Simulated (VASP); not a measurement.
FeB2:

```
Fe B
1.0
     3.04500    0.00000    0.00000
    -1.52250    2.63705    0.00000
     0.00000    0.00000    3.03500
Fe B
1 2
Direct
  0.00000 0.00000 0.00000
  0.33333 0.66667 0.50000
  0.66667 0.33333 0.50000
```

```yaml
Program: VASP 6.6.1
Task: relaxation of cell and atoms
Functional: PBE
Potentials_or_basis: VASP PAW PBE potentials, release 64 (Fe, B)
Cutoff: 600 eV
k_mesh: 6 × 6 × 6
Occupations: gaussian, width 0.1 eV
Spin: collinear spin, typed start
Starting_moments: "[2.4, 0.0, 0.0] μB"
```

At the start: pressure -11.3 GPa; volume 8.12 Å³/atom.

Question: Where does the relaxation end?

Answer: Over 17 steps the energy falls by 44.1 meV/atom and the volume is 7.24 Å³/atom (-10.9 %); space group P6/mmm (No. 191, to 0.05 Å); moment 0.60 μB per cell.

Step by step:
| step | energy change (eV) | largest force (eV/Å) | pressure (GPa) | volume (Å³) |
| --- | --- | --- | --- | --- |
| 1 | 0.0000 | 0.0000 | -11.28 | 24.37 |
| 2 | -0.0890 | 0.0000 | -1.24 | 22.41 |
| 3 | -0.0891 | 0.0000 | -0.21 | 22.32 |
| 4 | -0.0891 | 0.0000 | -0.68 | 22.36 |
| 5 | -0.0966 | 0.0000 | 0.85 | 22.18 |
| 6 | -0.1082 | 0.0000 | 3.53 | 21.78 |
| 7 | -0.1028 | 0.0000 | 12.12 | 20.96 |
| 8 | -0.1131 | 0.0000 | 6.68 | 21.45 |
| 9 | -0.1159 | 0.0000 | 6.43 | 21.45 |
| 10 | -0.1233 | 0.0000 | 5.22 | 21.47 |
| 11 | -0.1300 | 0.0000 | 2.97 | 21.49 |
| 12 | -0.1300 | 0.0000 | 3.24 | 21.49 |
| 13 | -0.1300 | 0.0000 | 3.17 | 21.49 |
| 14 | -0.1313 | 0.0000 | 2.25 | 21.56 |
| 15 | -0.1323 | 0.0000 | 1.22 | 21.66 |
| 16 | -0.1315 | 0.0000 | -1.28 | 21.86 |
| 17 | -0.1324 | 0.0000 | 0.24 | 21.73 |

Final structure:
```yaml
crystal:
  lattice:
    - [3.02983, 0.00000, 0.00000]
    - [-1.51491, 2.62391, 0.00000]
    - [0.00000, 0.00000, 2.73276]
  atoms:
    - { symbol: Fe, position: [0.00000, 0.00000, 0.00000] }
    - { symbol: B, position: [0.33333, 0.66667, 0.50000] }
    - { symbol: B, position: [0.66667, 0.33333, 0.50000] }
```

Caveat: the k mesh is coarse (spacing up to 0.40 Å⁻¹), so the values aren't converged; the volume moved by -11 % from the deposited cell, more than functionals usually miss; a cell with one magnetic atom can't hold antiferromagnetic order, which such compounds often take.

Cost: the PBE cell relaxation behind this (3 atoms in its input) took 2 min (wall time) on one MPI rank of Intel Xeon Platinum 8488C (Sapphire Rapids). The command was `mpirun -np 1 vasp_std > vasp.out`. The host was shared with other jobs, which can slow a run.
